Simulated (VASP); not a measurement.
A run of VASP 6.6.1:

The input INCAR:

```
SYSTEM = BeCo
PREC = Accurate
ENCUT = 520
EDIFF = 1E-7
ISMEAR = -1
SIGMA = 0.05
LREAL = .FALSE.
LASPH = .TRUE.
NELM = 120
ALGO = Normal
ISIF = 2
LWAVE = .FALSE.
LCHARG = .TRUE.
ISPIN = 2
MAGMOM = 0 0 0 0 0 0 2 2 2 2 2 2
LORBIT = 11
LMAXMIX = 4
LDIPOL = .TRUE.
IDIPOL = 3
DIPOL = 0.5 0.5 0.500
GGA = PE
LELF = .TRUE.
LVHAR = .TRUE.
LVACPOTAV = .TRUE.
NBANDS = 49
```

KPOINTS

```
regular mesh
0
G
  10 7 1
  0 0 0
```

POSCAR

```
BeCo
1.0
    2.6060000000      0.0000000000      0.0000000000
    0.0000000000      3.6854405435      0.0000000000
    0.0000000000      0.0000000000     24.2136013589
Be Co
6 6
Direct
    0.0000000000      0.5000000000      0.3097432674
    0.0000000000      0.0000000000      0.3858459604
    0.0000000000      0.5000000000      0.4619486535
    0.0000000000      0.0000000000      0.5380513465
    0.0000000000      0.5000000000      0.6141540396
    0.0000000000      0.0000000000      0.6902567326
    0.5000000000      0.0000000000      0.3097432674
    0.5000000000      0.5000000000      0.3858459604
    0.5000000000      0.0000000000      0.4619486535
    0.5000000000      0.5000000000      0.5380513465
    0.5000000000      0.0000000000      0.6141540396
    0.5000000000      0.5000000000      0.6902567326
```

Potentials or basis: VASP PAW PBE potentials, release 64 (Be, Co).

Launch:

```console
$ cat potpaw_PBE.64/Be/POTCAR potpaw_PBE.64/Co/POTCAR > POTCAR
$ mpirun -np 1 vasp_std > vasp.out
```

Hardware: 1 thread of Intel(R) Xeon(R) Platinum 8488C (Sapphire Rapids) (shared host).

Question: How long does it take, and how much memory?

Answer: Wall time 25 min on 1 thread of Intel(R) Xeon(R) Platinum 8488C (Sapphire Rapids), with other jobs on the host, peak memory 0.62 GiB. Counts: scf iterations 52, k points 24.
